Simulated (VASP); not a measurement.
## CrSBr (Pmmn): band edges, masses and strain

Aim: the gap of CrSBr, the masses at its band edges and their response to strain. The start is a computed cell from the Materials Project.

Method: LDA, spin-polarised from a ferromagnetic start; plane waves and PAW (Cr_pv, S, Br), in VASP 6.6.1.

**Measured values to reproduce.**

For CrSBr, orthorhombic layered, paramagnetic (bulk crystal grown by chemical vapour transport, 300 K), “Optical markers of magnetic phase transition in CrSBr” (2023, arxiv:2303.17926) gives, by photoreflectance and optical absorption: band gap (E1 direct optical gap from photoreflectance and absorption) 1.2 eV [Room-temperature value in the paramagnetic phase; excitonic contribution not separated …].

Report form: the programs' logs are mostly left out.

## (1) Starting point

It takes space group Pmmn (No. 59, orthorhombic). The conventional cell has a = 3.540 Å, b = 4.755 Å, c = 8.394 Å, α = 90.00°, β = 90.00°, γ = 90.00°. Nearest to Cr lie 4 S at 2.39 to 2.42 Å and 2 Br at 2.51 Å. Nearest to S lie 4 Cr at 2.39 to 2.42 Å. Nearest to Br lie 2 Cr at 2.51 Å. Farther neighbours and most contacts between anions are not listed.

As a file:

```xyz
6
Lattice="3.5405 0.0000 0.0000 0.0000 4.7555 0.0000 0.0000 0.0000 8.3940" Properties=species:S:1:pos:R:3 pbc="T T T"
Cr    1.7702    0.0000    7.3762
Cr    0.0000    2.3777    1.0178
S     1.7702    2.3777    7.8023
S     0.0000    0.0000    0.5918
Br    0.0000    0.0000    5.5901
Br    1.7702    2.3777    2.8040
```

## (2) Relaxation of the atoms

The cell is kept as given; the atoms are relaxed first, so that no residual force shifts the band edges.

Contents of INCAR:

```
SYSTEM = CrSBr
PREC = Accurate
ENCUT = 400
EDIFF = 1E-06
NELM = 100
ISMEAR = 0
SIGMA = 0.02
LREAL = .FALSE.
ALGO = Normal
GGA = CA
NBANDS = 34
ISPIN = 2
MAGMOM = 3 3 0 0 0 0
LMAXMIX = 4
LORBIT = 11
LWAVE = .FALSE.
LCHARG = .FALSE.
KPAR = 4
IBRION = 2
NSW = 40
ISIF = 2
EDIFFG = -0.005
```

Contents of POSCAR:

```
CrSBr
1.0
    3.5404560000      0.0000000000      0.0000000000
    0.0000000000      4.7554720000      0.0000000000
    0.0000000000      0.0000000000      8.3940420000
Cr S Br
2 2 2
Direct
    0.5000000000      0.0000000000      0.8787430000
    0.0000000000      0.5000000000      0.1212570000
    0.5000000000      0.5000000000      0.9295010000
    0.0000000000      0.0000000000      0.0704990000
    0.0000000000      0.0000000000      0.6659580000
    0.5000000000      0.5000000000      0.3340420000
```

Contents of KPOINTS:

```
Automatic mesh
0
Gamma
8 6 4
0 0 0
```

PAW data sets: Cr_pv, S and Br (LDA family, release 64).

On the command line:

```
> mpirun -np 4 vasp_std
```

It took 2.6 min on 4 MPI ranks of Intel Xeon 6975P-C (Granite Rapids), shared host; peak memory 1.5 GiB; 11 min of CPU time.

The magnetic state follows from one typed start and may not be the lowest. The gap is read on the k-mesh alone, so it is an upper bound where the band edges lie off the mesh. The run keeps the 8 symmetry operations of its start, so it cannot find a distortion of lower symmetry.

Step by step:

```
step  energy less that of the first step (eV)  largest force (eV/Å)
   1                                   0.0000                0.5040
   2                                  -0.0371                0.3205
   3                                  -0.0562                0.1524
   4                                  -0.0595                0.0751
   5                                  -0.0600                0.1360
   6                                  -0.0623                0.0804
   7                                  -0.0635                0.0157
   8                                  -0.0636                0.0037
```

The atoms that moved most (Å):

```csv
atom,dx,dy,dz,length
Br6,0.000,0.000,-0.086,0.086
Br5,0.000,0.000,0.086,0.086
Cr1,0.000,0.000,0.038,0.038
Cr2,0.000,0.000,-0.038,0.038
S3,0.000,0.000,0.034,0.034
S4,0.000,0.000,-0.034,0.034
```

Final coordinates:

```
Cr S Br
1.0
     3.54046    0.00000    0.00000
     0.00000    4.75547    0.00000
     0.00000    0.00000    8.39404
Cr S Br
2 2 2
Direct
  0.50000 0.00000 0.88324
  0.00000 0.50000 0.11676
  0.50000 0.50000 0.93358
  0.00000 0.00000 0.06642
  0.00000 0.00000 0.67623
  0.50000 0.50000 0.32377
```

Numbers from this step:

* SCF cycles: 64
* electrons: 50
* bands: 34
* irreducible k-points: 60
* symmetry operations: 8
* free energy (TOTEN): -38.46 eV
* Fermi energy: 3.140 eV
* pressure: -3.444 GPa
* moment of the cell, from the last line of the log: 6 μB
* metallic: no
* valence top at k: 0, 0, 0.5
* conduction bottom at k: 0, 0, 0.5
* least direct gap at k: 0, 0, 0.5
* gap on the k-mesh: 0.1204 eV
* least direct gap on the k-mesh: 0.1204 eV

Spin moment in the PAW sphere by atom:

| atom | spin moment in the PAW sphere (μB) |
| --- | --- |
| Cr1 | 2.84 |
| Cr2 | 2.84 |
| S3 | -0.09 |
| S4 | -0.09 |
| Br5 | 0.03 |
| Br6 | 0.03 |

The relaxation ends 11 meV an atom lower, with a largest force of 0.0037 eV/Å.

## (3) Bands on a dense mesh

A dense even mesh and a path are solved together, since either alone can miss a band edge.

INCAR, as its differences from that of step 2:

```diff
@@ -10,3 +10,3 @@
 GGA = CA
-NBANDS = 34
+NBANDS = 44
 ISPIN = 2
@@ -18,5 +18,2 @@
 KPAR = 4
-IBRION = 2
-NSW = 40
 ISIF = 2
-EDIFFG = -0.005
```

Contents of POSCAR:

```
CrSBr
1.0
    3.5404560000      0.0000000000      0.0000000000
    0.0000000000      4.7554720000      0.0000000000
    0.0000000000      0.0000000000      8.3940420000
Cr S Br
2 2 2
Direct
    0.5000000000      0.0000000000      0.8832352131
    0.0000000000      0.5000000000      0.1167647869
    0.5000000000      0.5000000000      0.9335756368
    0.0000000000      0.0000000000      0.0664243632
    0.0000000000      0.0000000000      0.6762294748
    0.5000000000      0.5000000000      0.3237705252
```

Contents of KPOINTS:

```
Automatic mesh
0
Gamma
12 8 6
0 0 0
```

Contents of KPOINTS_OPT:

```
Line mode
24
Line-mode
Reciprocal
  0.00000000   0.00000000   0.00000000 GAMMA
  0.50000000   0.00000000   0.00000000 X

  0.50000000   0.00000000   0.00000000 X
  0.50000000   0.50000000   0.00000000 S

  0.50000000   0.50000000   0.00000000 S
  0.00000000   0.50000000   0.00000000 Y

  0.00000000   0.50000000   0.00000000 Y
  0.00000000   0.00000000   0.00000000 GAMMA

  0.00000000   0.00000000   0.00000000 GAMMA
  0.00000000   0.00000000   0.50000000 Z

  0.00000000   0.00000000   0.50000000 Z
  0.50000000   0.00000000   0.50000000 U

  0.50000000   0.00000000   0.50000000 U
  0.50000000   0.50000000   0.50000000 R

  0.50000000   0.50000000   0.50000000 R
  0.00000000   0.50000000   0.50000000 T

  0.00000000   0.50000000   0.50000000 T
  0.00000000   0.00000000   0.50000000 Z

  0.00000000   0.50000000   0.00000000 Y
  0.00000000   0.50000000   0.50000000 T

  0.50000000   0.00000000   0.50000000 U
  0.50000000   0.00000000   0.00000000 X

  0.50000000   0.50000000   0.00000000 S
  0.50000000   0.50000000   0.50000000 R
```

On the command line:

```
> mpirun -np 4 vasp_std
```

The job ended after 3.9 min (4 MPI ranks; peak memory 5.2 GiB; 15 min of CPU time).

This step gave:

```yaml
scf_cycles: 15
bands: 44
irreducible_k_points: 140
free_energy_toten: -38.47 eV
fermi_energy: 3.141 eV
pressure: -3.420 GPa
least_gap_on_mesh_and_path: 0.1198 eV
least_direct_gap_on_mesh_and_path: 0.1200 eV
```

Spin up. Electronic bands along the path, in eV, zero at the valence-band top; v1 is the highest filled band, c1 the lowest empty one:

```csv
point,v4,v3,v2,v1,c1,c2,c3,c4
Γ,-1.07,-1.01,-0.39,-0.15,0.22,0.29,1.72,1.87
0.48 of the way,-0.69,-0.68,-0.39,-0.35,0.22,0.24,1.24,1.25
X,-0.95,-0.95,-0.52,-0.52,0.18,0.18,1.62,1.62
0.52 of the way,-0.91,-0.91,-0.63,-0.63,1.38,1.38,1.71,1.71
S,-0.91,-0.91,-0.56,-0.56,1.78,1.78,2.26,2.26
0.48 of the way,-0.68,-0.68,-0.52,-0.52,1.37,1.37,2.32,2.32
Y,-0.71,-0.71,-0.43,-0.43,2.02,2.02,2.17,2.17
0.52 of the way,-0.87,-0.81,-0.66,-0.61,1.10,1.78,1.82,1.98
Γ,-1.07,-1.01,-0.39,-0.15,0.22,0.29,1.72,1.87
0.52 of the way,-1.07,-1.04,-0.49,-0.06,0.15,0.36,1.76,1.86
Z,-1.07,-1.07,-0.55,0.00,0.12,0.39,1.81,1.83
0.52 of the way,-0.74,-0.51,-0.44,-0.35,0.20,0.28,0.89,1.25
U,-0.95,-0.95,-0.50,-0.50,0.19,0.19,1.61,1.61
0.48 of the way,-0.92,-0.92,-0.65,-0.65,1.22,1.22,1.70,1.70
R,-0.91,-0.91,-0.60,-0.60,1.69,1.69,2.19,2.19
0.48 of the way,-0.62,-0.62,-0.45,-0.45,1.40,1.40,2.35,2.35
T,-0.71,-0.71,-0.52,-0.52,2.01,2.01,2.09,2.09
0.48 of the way,-0.81,-0.78,-0.70,-0.68,1.10,1.89,1.95,2.05
Z,-1.07,-1.07,-0.55,0.00,0.12,0.39,1.81,1.83
jump to Y,-0.71,-0.71,-0.43,-0.43,2.02,2.02,2.17,2.17
0.52 of the way,-0.71,-0.71,-0.48,-0.48,2.01,2.01,2.13,2.13
T,-0.71,-0.71,-0.52,-0.52,2.01,2.01,2.09,2.09
jump to U,-0.95,-0.95,-0.50,-0.50,0.19,0.19,1.61,1.61
0.48 of the way,-0.95,-0.95,-0.51,-0.51,0.19,0.19,1.61,1.61
X,-0.95,-0.95,-0.52,-0.52,0.18,0.18,1.62,1.62
jump to S,-0.91,-0.91,-0.56,-0.56,1.78,1.78,2.26,2.26
```

Of the projections kept (Cr, S, Br), the largest for each band there; the rest of the weight can lie on other orbitals:

```csv
point,v4,v3,v2,v1,c1,c2,c3,c4
Γ,Cr 1.00,Cr 0.67,Cr 0.59,Cr 0.75,Cr 0.85,Cr 0.79,Cr 0.62,Cr 0.58
X,Cr 0.99,Cr 0.99,Cr 0.73,Cr 0.73,Cr 0.87,Cr 0.87,Cr 0.70,Cr 0.70
S,Cr 0.99,Cr 0.99,Cr 0.86,Cr 0.86,Cr 0.68,Cr 0.68,Cr 0.63,Cr 0.63
Y,Cr 0.81,Cr 0.81,Cr 0.84,Cr 0.84,Cr 0.61,Cr 0.61,Cr 0.65,Cr 0.65
Γ,Cr 1.00,Cr 0.67,Cr 0.59,Cr 0.75,Cr 0.85,Cr 0.79,Cr 0.62,Cr 0.58
Z,Cr 0.79,Cr 1.00,Cr 0.66,Cr 0.70,Cr 0.91,Cr 0.77,Cr 0.61,Cr 0.58
```

Spin down. The electronic bands at the labelled points (eV, zero at the valence-band top; v1 is the highest filled band, c1 the lowest empty one):

```csv
point,v4,v3,v2,v1,c1,c2,c3,c4
Γ,-2.41,-1.40,-0.97,-0.85,0.58,0.67,0.80,1.50
0.48 of the way,-2.50,-2.32,-1.96,-1.57,1.02,1.29,1.32,1.46
X,-2.35,-2.35,-2.12,-2.12,0.90,0.90,1.38,1.38
0.52 of the way,-2.45,-2.45,-2.10,-2.10,0.72,0.72,1.57,1.57
S,-2.77,-2.77,-2.19,-2.19,1.15,1.15,1.58,1.58
0.48 of the way,-2.34,-2.34,-2.05,-2.05,1.21,1.21,1.44,1.44
Y,-2.07,-2.07,-1.80,-1.80,0.73,0.73,1.48,1.48
0.52 of the way,-2.34,-1.98,-1.47,-1.46,0.78,0.85,1.07,1.36
Γ,-2.41,-1.40,-0.97,-0.85,0.58,0.67,0.80,1.50
0.52 of the way,-2.36,-1.69,-1.00,-0.88,0.58,0.69,0.80,1.50
Z,-2.32,-2.05,-1.02,-0.91,0.58,0.71,0.79,1.50
0.52 of the way,-2.23,-2.22,-2.10,-1.68,0.96,1.25,1.28,1.44
U,-2.34,-2.34,-2.12,-2.12,0.94,0.94,1.40,1.40
0.48 of the way,-2.45,-2.45,-2.01,-2.01,0.68,0.68,1.56,1.56
R,-2.87,-2.87,-2.10,-2.10,1.12,1.12,1.56,1.56
0.48 of the way,-2.55,-2.55,-1.89,-1.89,1.20,1.20,1.60,1.60
T,-2.06,-2.06,-1.33,-1.33,0.72,0.72,1.47,1.47
0.48 of the way,-2.27,-1.75,-1.57,-1.36,0.80,0.85,1.11,1.38
Z,-2.32,-2.05,-1.02,-0.91,0.58,0.71,0.79,1.50
jump to Y,-2.07,-2.07,-1.80,-1.80,0.73,0.73,1.48,1.48
0.52 of the way,-2.07,-2.07,-1.52,-1.52,0.72,0.72,1.47,1.47
T,-2.06,-2.06,-1.33,-1.33,0.72,0.72,1.47,1.47
jump to U,-2.34,-2.34,-2.12,-2.12,0.94,0.94,1.40,1.40
0.48 of the way,-2.34,-2.34,-2.12,-2.12,0.92,0.92,1.39,1.39
X,-2.35,-2.35,-2.12,-2.12,0.90,0.90,1.38,1.38
jump to S,-2.77,-2.77,-2.19,-2.19,1.15,1.15,1.58,1.58
```

Of the projections kept (Cr, S, Br), the largest for each band there; the rest of the weight can lie on other orbitals:

| point | v4 | v3 | v2 | v1 | c1 | c2 | c3 | c4 |
| --- | --- | --- | --- | --- | --- | --- | --- | --- |
| Γ | Br 0.76 | Br 0.59 | S 0.52 | S 0.76 | Cr 1.00 | Cr 0.90 | Cr 0.98 | Cr 1.00 |
| X | S 0.65 | S 0.65 | Br 0.85 | Br 0.85 | Cr 0.88 | Cr 0.88 | Cr 0.97 | Cr 0.97 |
| S | Cr 0.33 | Cr 0.33 | Br 0.69 | Br 0.69 | Cr 0.96 | Cr 0.96 | Cr 0.97 | Cr 0.97 |
| Y | Br 0.63 | Br 0.63 | Br 0.46 | Br 0.46 | Cr 0.93 | Cr 0.93 | Cr 0.95 | Cr 0.95 |
| Γ | Br 0.76 | Br 0.59 | S 0.52 | S 0.76 | Cr 1.00 | Cr 0.90 | Cr 0.98 | Cr 1.00 |
| Z | Br 0.76 | Br 0.51 | S 0.53 | S 0.80 | Cr 1.00 | Cr 0.91 | Cr 0.98 | Cr 1.00 |

At -3.4 GPa the cell is away from the equilibrium volume of this level: left free, it would shrink.

## (4) Bands on the mesh of the strain series

The unstrained gap is taken on the mesh of the strained cells, so that mesh errors cancel.

INCAR is that of step 3.

POSCAR is that of step 3.

Contents of KPOINTS:

```
Automatic mesh
0
Gamma
8 6 4
0 0 0
```

KPOINTS_OPT, as its differences from that of step 3:

```diff
@@ -1,3 +1,3 @@
 Line mode
-24
+16
 Line-mode
```

On the command line:

```
> mpirun -np 4 vasp_std
```

It took 2.1 min on 4 MPI ranks; peak memory 2.6 GiB.

Numbers from this step:

| Property | Result |
| --- | --- |
| irreducible k-points | 60 |
| free energy (TOTEN) | -38.46 eV |
| Fermi energy | 3.139 eV |
| pressure | -3.419 GPa |
| least gap on mesh and path | 0.1200 eV |
| least direct gap on mesh and path | 0.1202 eV |

Spin up. Electronic bands along the path, in eV, zero at the valence-band top; v1 is the highest filled band, c1 the lowest empty one:

```
          point     v4     v3     v2     v1    c1    c2    c3    c4
              Γ  -1.07  -1.01  -0.39  -0.15  0.22  0.29  1.72  1.88
0.47 of the way  -0.69  -0.68  -0.38  -0.35  0.22  0.24  1.23  1.25
              X  -0.95  -0.95  -0.52  -0.52  0.18  0.18  1.62  1.62
0.53 of the way  -0.91  -0.91  -0.63  -0.63  1.42  1.42  1.71  1.71
              S  -0.91  -0.91  -0.56  -0.56  1.78  1.78  2.26  2.26
0.47 of the way  -0.67  -0.67  -0.52  -0.52  1.37  1.37  2.32  2.32
              Y  -0.71  -0.71  -0.44  -0.44  2.02  2.02  2.17  2.17
0.53 of the way  -0.86  -0.82  -0.67  -0.62  1.07  1.74  1.82  1.97
              Γ  -1.07  -1.01  -0.39  -0.15  0.22  0.29  1.72  1.88
0.53 of the way  -1.07  -1.05  -0.49  -0.06  0.15  0.36  1.76  1.86
              Z  -1.07  -1.07  -0.55   0.00  0.12  0.39  1.81  1.83
0.53 of the way  -0.75  -0.51  -0.44  -0.37  0.19  0.28  0.91  1.26
              U  -0.95  -0.95  -0.50  -0.50  0.19  0.19  1.61  1.61
0.47 of the way  -0.92  -0.92  -0.65  -0.65  1.19  1.19  1.69  1.69
              R  -0.91  -0.91  -0.60  -0.60  1.69  1.69  2.19  2.19
0.47 of the way  -0.62  -0.62  -0.45  -0.45  1.40  1.40  2.35  2.35
              T  -0.71  -0.71  -0.52  -0.52  2.01  2.01  2.09  2.09
0.53 of the way  -0.85  -0.81  -0.72  -0.63  0.99  1.87  1.90  1.93
              Z  -1.07  -1.07  -0.55   0.00  0.12  0.39  1.81  1.83
      jump to Y  -0.71  -0.71  -0.44  -0.44  2.02  2.02  2.17  2.17
0.53 of the way  -0.71  -0.71  -0.48  -0.48  2.02  2.02  2.13  2.13
              T  -0.71  -0.71  -0.52  -0.52  2.01  2.01  2.09  2.09
      jump to U  -0.95  -0.95  -0.50  -0.50  0.19  0.19  1.61  1.61
0.47 of the way  -0.95  -0.95  -0.51  -0.51  0.19  0.19  1.61  1.61
              X  -0.95  -0.95  -0.52  -0.52  0.18  0.18  1.62  1.62
      jump to S  -0.91  -0.91  -0.56  -0.56  1.78  1.78  2.26  2.26
```

Of the projections kept (Cr, S, Br), the largest for each band there; the rest of the weight can lie on other orbitals:

(Unchanged from step 3.)

Spin down. The electronic bands at the labelled points (eV, zero at the valence-band top; v1 is the highest filled band, c1 the lowest empty one):

```
          point     v4     v3     v2     v1    c1    c2    c3    c4
              Γ  -2.41  -1.40  -0.97  -0.84  0.57  0.67  0.80  1.50
0.47 of the way  -2.51  -2.30  -1.91  -1.55  1.01  1.30  1.31  1.45
              X  -2.35  -2.35  -2.11  -2.11  0.91  0.91  1.38  1.38
0.53 of the way  -2.46  -2.46  -2.10  -2.10  0.73  0.73  1.57  1.57
              S  -2.77  -2.77  -2.18  -2.18  1.15  1.15  1.58  1.58
0.47 of the way  -2.33  -2.33  -2.06  -2.06  1.20  1.20  1.45  1.45
              Y  -2.07  -2.07  -1.80  -1.80  0.72  0.72  1.47  1.47
0.53 of the way  -2.34  -1.96  -1.45  -1.45  0.78  0.85  1.05  1.35
              Γ  -2.41  -1.40  -0.97  -0.84  0.57  0.67  0.80  1.50
0.53 of the way  -2.36  -1.70  -1.00  -0.88  0.57  0.69  0.80  1.50
              Z  -2.32  -2.04  -1.02  -0.91  0.57  0.71  0.79  1.50
0.53 of the way  -2.24  -2.21  -2.14  -1.69  0.97  1.24  1.29  1.43
              U  -2.34  -2.34  -2.12  -2.12  0.94  0.94  1.40  1.40
0.47 of the way  -2.44  -2.44  -2.01  -2.01  0.67  0.67  1.56  1.56
              R  -2.87  -2.87  -2.10  -2.10  1.12  1.12  1.56  1.56
0.47 of the way  -2.54  -2.54  -1.91  -1.91  1.20  1.20  1.60  1.60
              T  -2.06  -2.06  -1.33  -1.33  0.72  0.72  1.47  1.47
0.53 of the way  -2.28  -1.76  -1.49  -1.42  0.81  0.86  1.04  1.37
              Z  -2.32  -2.04  -1.02  -0.91  0.57  0.71  0.79  1.50
      jump to Y  -2.07  -2.07  -1.80  -1.80  0.72  0.72  1.47  1.47
0.53 of the way  -2.06  -2.06  -1.51  -1.51  0.72  0.72  1.47  1.47
              T  -2.06  -2.06  -1.33  -1.33  0.72  0.72  1.47  1.47
      jump to U  -2.34  -2.34  -2.12  -2.12  0.94  0.94  1.40  1.40
0.47 of the way  -2.34  -2.34  -2.12  -2.12  0.92  0.92  1.39  1.39
              X  -2.35  -2.35  -2.11  -2.11  0.91  0.91  1.38  1.38
      jump to S  -2.77  -2.77  -2.18  -2.18  1.15  1.15  1.58  1.58
```

Of the projections kept (Cr, S, Br), the largest for each band there; the rest of the weight can lie on other orbitals:

| point | v4 | v3 | v2 | v1 | c1 | c2 | c3 | c4 |
| --- | --- | --- | --- | --- | --- | --- | --- | --- |
| Γ | Br 0.76 | Br 0.59 | S 0.52 | S 0.76 | Cr 1.00 | Cr 0.90 | Cr 0.98 | Cr 1.00 |
| X | S 0.65 | S 0.65 | Br 0.85 | Br 0.85 | Cr 0.88 | Cr 0.88 | Cr 0.97 | Cr 0.97 |
| S | Cr 0.33 | Cr 0.33 | Br 0.69 | Br 0.69 | Cr 0.96 | Cr 0.96 | Cr 0.97 | Cr 0.97 |
| Y | Br 0.63 | Br 0.63 | Br 0.47 | Br 0.47 | Cr 0.93 | Cr 0.93 | Cr 0.95 | Cr 0.95 |
| Γ | Br 0.76 | Br 0.59 | S 0.52 | S 0.76 | Cr 1.00 | Cr 0.90 | Cr 0.98 | Cr 1.00 |
| Z | Br 0.76 | Br 0.51 | S 0.53 | S 0.80 | Cr 1.00 | Cr 0.91 | Cr 0.98 | Cr 1.00 |

The value for the least gap on mesh and path stays at 0.120 eV, as in step 3 (changed since: k-mesh 8×6×4 and points per path segment 16).

## (5) Strained cell, atoms relaxed, strain hydrostatic -0.5 %

Strain can move atoms inside the cell where symmetry leaves them free, so a relaxation comes before the gap is read.

INCAR, as its differences from that of step 4:

```diff
@@ -10,3 +10,3 @@
 GGA = CA
-NBANDS = 44
+NBANDS = 34
 ISPIN = 2
@@ -18,2 +18,5 @@
 KPAR = 4
+IBRION = 2
+NSW = 30
 ISIF = 2
+EDIFFG = -0.003
```

POSCAR, as its differences from that of step 4:

```diff
@@ -2,5 +2,5 @@
 1.0
-    3.5404560000      0.0000000000      0.0000000000
-    0.0000000000      4.7554720000      0.0000000000
-    0.0000000000      0.0000000000      8.3940420000
+    3.5227537200      0.0000000000      0.0000000000
+    0.0000000000      4.7316946400      0.0000000000
+    0.0000000000      0.0000000000      8.3520717900
 Cr S Br
```

KPOINTS is that of step 4.

On the command line:

```
> mpirun -np 4 vasp_std
```

Elapsed: 2.3 min, on 4 MPI ranks; peak memory 1.5 GiB; 9.1 min of CPU time.

Relaxation path:

```csv
step,energy less that of the first step (eV),largest force (eV/Å)
1,0.0000,0.1399
2,-0.0024,0.0890
3,-0.0035,0.0344
4,-0.0038,0.0280
5,-0.0042,0.0076
6,-0.0042,0.0076
7,-0.0042,0.0098
8,-0.0042,0.0092
9,-0.0042,0.0015
```

The atoms that moved most (Å):

```csv
atom,dx,dy,dz,length
Br5,0.000,0.000,-0.025,0.025
Br6,0.000,0.000,0.025,0.025
Cr2,0.000,0.000,0.010,0.010
Cr1,0.000,0.000,-0.010,0.010
```

The relaxed structure:

```
Cr S Br
1.0
     3.52275    0.00000    0.00000
     0.00000    4.73169    0.00000
     0.00000    0.00000    8.35207
Cr S Br
2 2 2
Direct
  0.50000 0.00000 0.88200
  0.00000 0.50000 0.11800
  0.50000 0.50000 0.93314
  0.00000 0.00000 0.06686
  0.00000 0.00000 0.67319
  0.50000 0.50000 0.32681
```

Numbers from this step:

```yaml
scf_cycles: 55
bands: 34
free_energy_toten: -38.50 eV
fermi_energy: 3.301 eV
pressure: -3.088 GPa
gap_on_the_k_mesh: 0.1271 eV
least_direct_gap_on_the_k_mesh: 0.1271 eV
```

The relaxation ends 0.7 meV an atom lower, with a largest force of 0.0015 eV/Å.

[end of part 1 of 3]

[Lines on the potential files, build, host, timing and source positions are cut from VASP's logs without a mark.]

[Logs are printed without paths, hosts, clocks, repeated set-up lines and the standing remarks that a program may print on its own settings, such as how far it seeks lower states.]

[Hosts, paths, dates, database ids (printed as entryN), source tags and the programs' standing remarks are cut or masked in the printed files.]

[In band tables of VASP the shares of atoms and orbitals are scaled to a sum of 1 inside the atoms' spheres.]

[Gaps and slopes under strain along one axis are those of the sampled path and mesh points; where strain splits equal valleys, another of them can be the edge.]
